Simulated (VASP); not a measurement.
# MgAu (Pm-3m) in VASP: a series of runs

MgAu is run at these levels: r2SCAN; tasks: relaxation of the atoms.

Everything below comes from runs of VASP 6.6.1. Logs are shortened: lines on timing, memory, paths and dates and some standing lists are left out, and cuts for length are marked.

### Step 1. The cell of the first run

It takes space group Pm-3m (No. 221, cubic). The conventional cell has a = 3.272 Å, b = 3.272 Å, c = 3.272 Å, α = 90.00°, β = 90.00°, γ = 90.00°. Within 3.7 Å of Mg (site symmetry m-3m) lie 8 Au at 2.83 Å and 6 Mg at 3.27 Å. Within 3.7 Å of Au (site symmetry m-3m) lie 8 Mg at 2.83 Å and 6 Au at 3.27 Å.

### Step 2. Relaxation of the atoms, r2SCAN

Contents of POSCAR:

```
MgAu
1.0
    3.2716163900      0.0000000000      0.0000000000
    0.0000000000      3.2716163900      0.0000000000
    0.0000000000      0.0000000000      3.2716163900
Mg Au
1 1
Direct
    0.5000000000      0.5000000000      0.5000000000
    0.0000000000      0.0000000000      0.0000000000
```

Contents of INCAR.step1:

```
SYSTEM = MgAu
  PREC = Accurate
  ENCUT = 580
  ISMEAR = -1
  SIGMA = 0.1
  LREAL = .False.
  LASPH = .True.
  NELM = 120
  GGA = PE
  ALGO = Normal
  EDIFF = 1E-5
  LWAVE = .True.
  LCHARG = .False.
  GGA_COMPAT = .False.
  IBRION = 2
  EDIFFG = -0.01
  NELMIN = 4
  NSW = 100
```

Contents of INCAR.step2:

```
SYSTEM = MgAu
  PREC = Accurate
  ENCUT = 580
  EDIFF = 1E-7
  ISMEAR = -1
  SIGMA = 0.1
  LREAL = .False.
  LASPH = .True.
  NELM = 120
  ALGO = Normal
  ISIF = 2
  LWAVE = .False.
  LCHARG = .False.
  METAGGA = R2SCAN
  LMIXTAU = .True.
  IBRION = 2
  NSW = 50
  EDIFFG = -0.01
  ISTART = 1
  GGA_COMPAT = .False.
  NELMIN = 4
```

Contents of KPOINTS:

```
regular mesh
0
Gamma
  10 10 10
  0 0 0
```

Potentials or basis: VASP PAW PBE potentials, release 64 (Mg, Au).

The run is started by

```console
$ cat potpaw_PBE.64/Mg/POTCAR potpaw_PBE.64/Au/POTCAR > POTCAR
$ cp INCAR.step1 INCAR
$ mpirun -np 1 vasp_std > vasp.out
$ cp INCAR.step2 INCAR
$ mpirun -np 1 vasp_std > vasp.out
```

OUTCAR:

```text
SYSTEM = MgAu
   PREC = Accurate
   ENCUT = 580
   EDIFF = 1E-7
   ISMEAR = -1
   LREAL = .False.
   LASPH = .True.
   NELM = 120
   ISIF = 2
   METAGGA = R2SCAN
   IBRION = 2
   NSW = 50
   EDIFFG = -0.01
   ISTART = 1
   NELMIN = 4

 ion  position               nearest neighbor table
   1  0.500  0.500  0.500-   2 2.83   2 2.83   2 2.83   2 2.83   2 2.83   2 2.83   2 2.83   2 2.83

   2  0.000  0.000  0.000-   1 2.83   1 2.83   1 2.83   1 2.83   1 2.83   1 2.83   1 2.83   1 2.83

  LATTYP: Found a simple cubic cell.
 ALAT       =     3.2716163900

  Lattice vectors:

 A1 = (   3.2716163900,   0.0000000000,   0.0000000000)
 A2 = (   0.0000000000,   3.2716163900,   0.0000000000)
 A3 = (   0.0000000000,   0.0000000000,   3.2716163900)

Analysis of symmetry for initial positions (statically):
=====================================================================
 Subroutine PRICEL returns:
 Original cell was already a primitive cell.

 Routine SETGRP: Setting up the symmetry group for a
 simple cubic supercell.

 Subroutine GETGRP returns: Found 48 space group operations
 (whereof 48 operations were pure point group operations)
 out of a pool of 48 trial point group operations.

The static configuration has the point symmetry O_h .

Analysis of symmetry for dynamics (positions and initial velocities):
=====================================================================
 Subroutine PRICEL returns:
 Original cell was already a primitive cell.

 Routine SETGRP: Setting up the symmetry group for a
 simple cubic supercell.

 Subroutine GETGRP returns: Found 48 space group operations
 (whereof 48 operations were pure point group operations)
 out of a pool of 48 trial point group operations.

The dynamic configuration has the point symmetry O_h .

 Subroutine INISYM returns: Found 48 space group operations
 (whereof 48 operations are pure point group operations),
 and found     1 'primitive' translations

----------------------------------------------------------------------------------------

                                     Primitive cell

  volume of cell :      35.0177

  direct lattice vectors                    reciprocal lattice vectors
     3.271616390  0.000000000  0.000000000     0.305659307  0.000000000  0.000000000
     0.000000000  3.271616390  0.000000000     0.000000000  0.305659307  0.000000000
     0.000000000  0.000000000  3.271616390     0.000000000  0.000000000  0.305659307

  length of vectors
     3.271616390  3.271616390  3.271616390     0.305659307  0.305659307  0.305659307

  position of ions in fractional coordinates (direct lattice)
     0.500000000  0.500000000  0.500000000
     0.000000000  0.000000000  0.000000000

  ion indices of the primitive-cell ions
   primitive index   ion index
                 1           1
                 2           2

----------------------------------------------------------------------------------------

 KPOINTS: regular mesh

Automatic generation of k-mesh.
 Grid dimensions read from file:
 generate k-points for:   10   10   10

 Generating k-lattice:

  Cartesian coordinates                     Fractional coordinates (reciprocal lattice)
     0.030565931  0.000000000  0.000000000     0.100000000  0.000000000  0.000000000
     0.000000000  0.030565931  0.000000000     0.000000000  0.100000000  0.000000000
     0.000000000  0.000000000  0.030565931     0.000000000  0.000000000  0.100000000

  Length of vectors
     0.030565931  0.030565931  0.030565931

  Shift w.r.t. Gamma in fractional coordinates (k-lattice)
     0.000000000  0.000000000  0.000000000

 Subroutine IBZKPT returns following result:
 ===========================================

 Found     56 irreducible k-points:

 Following reciprocal coordinates:
            Coordinates               Weight
  0.000000  0.000000  0.000000      1.000000
  0.100000  0.000000  0.000000      6.000000
  0.200000  0.000000  0.000000      6.000000
  0.300000  0.000000  0.000000      6.000000
  0.400000  0.000000  0.000000      6.000000
  0.500000  0.000000  0.000000      3.000000
[... 16 lines left out ...]
  0.200000  0.100000  0.100000     24.000000
  0.300000  0.100000  0.100000     24.000000
 [... further k-points ...]
   k-points           NKPTS =     56   k-points in BZ     NKDIM =     56   number of bands    NBANDS=     10
   number of dos      NEDOS =    301   number of ions     NIONS =      2
   total plane-waves  NPLWV =  21952
   dimension x,y,z NGX =    28 NGY =   28 NGZ =   28
   dimension x,y,z NGXF=    56 NGYF=   56 NGZF=   56
   ions per type =               1   1
   NGX,Y,Z   is equivalent  to a cutoff of  14.23, 14.23, 14.23 a.u.
   NGXF,Y,Z  is equivalent  to a cutoff of  28.46, 28.46, 28.46 a.u.
 SYSTEM =  MgAu
   PREC   = accura    normal or accurate (medium, high low for compatibility)
   ISTART =      1    job   : 0-new  1-cont  2-samecut
   ICHARG =      0    charge: 1-file 2-atom 10-const
   ISPIN  =      1    spin polarized calculation?
   LNONCOLLINEAR =      F non collinear calculations
   LSORBIT =      F    spin-orbit coupling
   LASPH  =      T    aspherical Exc in radial PAW
   ENCUT  =  580.0 eV  42.63 Ry    6.53 a.u.   6.42  6.42  6.42*2*pi/ulx,y,z
   NELM   =    120;   NELMIN=  4; NELMDL=  0     # of ELM steps
   EDIFF  = 0.1E-06   stopping-criterion for ELM
   LREAL  =      F    real-space projection
   EDIFFG = -.1E-01   stopping-criterion for IOM
   NSW    =     50    number of steps for IOM
   IBRION =      2    ionic relax: 0-MD 1-quasi-New 2-CG
   NFREE  =      1    steps in history (QN), initial steepest desc. (CG)
   ISIF   =      2    stress and relaxation
   ISYM   =      2    0-nonsym 1-usesym 2-fastsym
   POTIM  = 0.5000    time-step for ionic-motion
   TEBEG  =    0.0;   TEEND  =   0.0 temperature during run
   PSTRESS=    0.0 pullay stress
   NELECT =      13.0000    total number of electrons
   NUPDOWN=      -1.0000    fix difference up-down
   EMIN   =  10.00;   EMAX   =-10.00  energy-range for DOS
   EFERMI =   0.00;   METHOD = LEGACY
   ISMEAR =    -1;   SIGMA  =   0.10  broadening in eV -4-tet -1-fermi 0-gaus
   EFERMI_NEDOS =   21; number of points for ismear=-14 and -15
   IALGO  =     38    algorithm
   IMIX   =      4    mixing-type and parameters
     AMIX     =   0.40;   BMIX     =  1.00
     AMIX_MAG =   1.60;   BMIX_MAG =  1.00
  volume/ion in A,a.u.               =      17.51       118.16
  Fermi-wavevector in a.u.,A,eV,Ry     =   1.176595  2.223442 18.835568  1.384375
  Thomas-Fermi vector in A             =   2.312956
   LORBIT       =      0    0 simple, 1 ext, 2 COOP (PROOUT), +10 PAW based schemes
   METAGGA = R2SCAN    functional components
   LHFCALC =     F    Hartree Fock is set to
   AEXX    =    0.0000 exact exchange contribution
   IVDW    =     0    specifies the selected vdW correction
   LEPSILON=     F    determine dielectric tensor
   LRPA    =     F    only Hartree local field effects (RPA)
 conjugate gradient relaxation of ions
 non-spin polarized calculation
  energy-cutoff  :      580.00
  volume of cell :       35.02
 maximum number of plane-waves:      1141
 NGX is ok and might be reduce to    28
   NGX = 13   NGY = 13   NGZ = 13

 number of electron      12.9999999 magnetization

 Free energy of the ion-electron system (eV)
  ---------------------------------------------------
  ext. energy  EPLUGINS =         0.00000000
  ---------------------------------------------------
  free energy    TOTEN  =       -56.01054918 eV

  energy without entropy =      -55.99787930  energy(sigma->0) =      -56.00421424

 E-fermi :   6.6654     XC(G=0): -11.7789

 val. band max:        6.3765898159   @ k =   0.5000   0.4000   0.4000
 cond. band min:       6.6669842093   @ k =   0.5000   0.5000   0.3000
 fundamental gap:      0.2903943934
 Fermi energy:         6.6654457000

 k-point     1 :       0.0000    0.0000    0.0000
  band No.  band energies     occupation
      1      -2.8412      2.00000
      2       0.6023      2.00000
      3       0.6023      2.00000
      4       2.4115      2.00000
      5       2.4115      2.00000
      6       2.4115      2.00000
      7      12.4071      0.00000
      8      12.4071      0.00000
      9      12.4071      0.00000
     10      16.0163      0.00000

 k-point     2 :       0.1000    0.0000    0.0000
  band No.  band energies     occupation
      1      -2.6746      2.00000
      2       0.6294      2.00000
      3       0.6800      2.00000
      4       2.3347      2.00000
      5       2.3347      2.00000
      6       2.4199      2.00000
      7      11.0791      0.00000
      8      12.6331      0.00000
      9      12.6331      0.00000
     10      15.8784      0.00000

 k-point     3 :       0.2000    0.0000    0.0000
  band No.  band energies     occupation
      1      -2.1989      2.00000
      2       0.7016      2.00000
      3       0.9059      2.00000
      4       2.1430      2.00000
      5       2.1430      2.00000
      6       2.4422      2.00000
      7       8.8898      0.00000
      8      13.2607      0.00000
      9      13.2607      0.00000
     10      15.5194      0.00000

 k-point     4 :       0.3000    0.0000    0.0000
  band No.  band energies     occupation
      1      -1.5052      2.00000
      2       0.7934      2.00000
      3       1.2728      2.00000
      4       1.9220      2.00000
      5       1.9220      2.00000
      6       2.4699      2.00000
      7       6.7657      0.53703
      8      14.1603      0.00000
      9      14.1603      0.00000
     10      15.0817      0.00000
[... 222 lines left out ...]
 k-point    22 :       0.1000    0.1000    0.1000
  band No.  band energies     occupation
      1      -2.3420      2.00000
      2       0.7601      2.00000
      3       0.7601      2.00000
      4       2.2483      2.00000
      5       2.2689      2.00000
      6       2.2689      2.00000
      7      11.4432      0.00000
      8      11.4432      0.00000
      9      11.5354      0.00000
     10      17.2961      0.00000

 k-point    23 :       0.2000    0.1000    0.1000
  band No.  band energies     occupation
      1      -1.8688      2.00000
      2       0.8304      2.00000
      3       0.9849      2.00000
      4       2.0628      2.00000
      5       2.0634      2.00000
      6       2.2872      2.00000
      7       9.2652      0.00000
      8      11.9961      0.00000
      9      12.0470      0.00000
     10      16.8586      0.00000

 k-point    24 :       0.3000    0.1000    0.1000
  band No.  band energies     occupation
      1      -1.1819      2.00000
      2       0.9225      2.00000
      3       1.2573      2.00000
      4       1.8231      2.00000
      5       1.9545      2.00000
      6       2.3168      2.00000
      7       7.1237      0.02025
      8      12.7740      0.00000
      9      12.8341      0.00000
     10      16.2011      0.00000

 [... further k-points ...]

------------------------ aborting loop because EDIFF is reached ----------------------------------------

  FORCE on cell =-STRESS in cart. coord.  units (eV):
  Direction    XX          YY          ZZ          XY          YZ          ZX
  --------------------------------------------------------------------------------------
  -------------------------------------------------------------------------------------
  Total       -0.1139542     -0.1139542     -0.1139542     -0.0000000      0.0000000      0.0000000
  in kB       -5.2137912     -5.2137912     -5.2137912     -0.0000000      0.0000000      0.0000000
  external PRESSURE =      -5.2137912 kB  Pullay stress =       0.0000000 kB

 VOLUME and BASIS-vectors are now :
 -----------------------------------------------------------------------------
  energy-cutoff  :      580.00
  volume of cell :       35.02
      direct lattice vectors                 reciprocal lattice vectors
     3.271616390  0.000000000  0.000000000     0.305659307  0.000000000  0.000000000
     0.000000000  3.271616390  0.000000000     0.000000000  0.305659307  0.000000000
     0.000000000  0.000000000  3.271616390     0.000000000  0.000000000  0.305659307

 POSITION                                       TOTAL-FORCE (eV/Angst)
 -----------------------------------------------------------------------------------
      1.63581      1.63581      1.63581         0.000000      0.000000      0.000000
      0.00000      0.00000      0.00000         0.000000      0.000000      0.000000
 -----------------------------------------------------------------------------------
    total drift:                               -0.000000     -0.000000     -0.000000

  FREE ENERGIE OF THE ION-ELECTRON SYSTEM (eV)
  ---------------------------------------------------
  free  energy   TOTEN  =       -56.0105491831 eV

  energy  without entropy=      -55.9978792966  energy(sigma->0) =      -56.00421424

 reached required accuracy - stopping structural energy minimisation
```

It took 36 s on 1 thread of Intel Xeon 6975P-C (Granite Rapids), shared host; peak memory 0.18 GiB.

What came out:

```yaml
Free_energy: -56.0105 eV
Pressure_after_relaxing: -0.5 GPa
Band_gap_on_the_k_mesh: zero (an odd number of electrons rules out a gap without spin polarisation)
```

Final structure:
```cif
data_structure
_symmetry_space_group_name_H-M 'P 1'
_symmetry_Int_Tables_number 1
_cell_length_a 3.2716
_cell_length_b 3.2716
_cell_length_c 3.2716
_cell_angle_alpha 90.000
_cell_angle_beta 90.000
_cell_angle_gamma 90.000
_cell_volume 35.02
loop_
_atom_site_label
_atom_site_type_symbol
_atom_site_fract_x
_atom_site_fract_y
_atom_site_fract_z
_atom_site_occupancy
Mg1 Mg 0.50000 0.50000 0.50000 1
Au1 Au 0.00000 0.00000 0.00000 1
```

Caveat: the relaxation stopped at its first step, so nothing moved; the PAW data sets were made with another functional, which shifts forces and pressure a little; spin-orbit coupling is left out, which moves the levels of the heavy elements.

(Part 1 of 2 ends here.)

The gap in the log of VASP goes by the Fermi energy; the results here count the filled bands.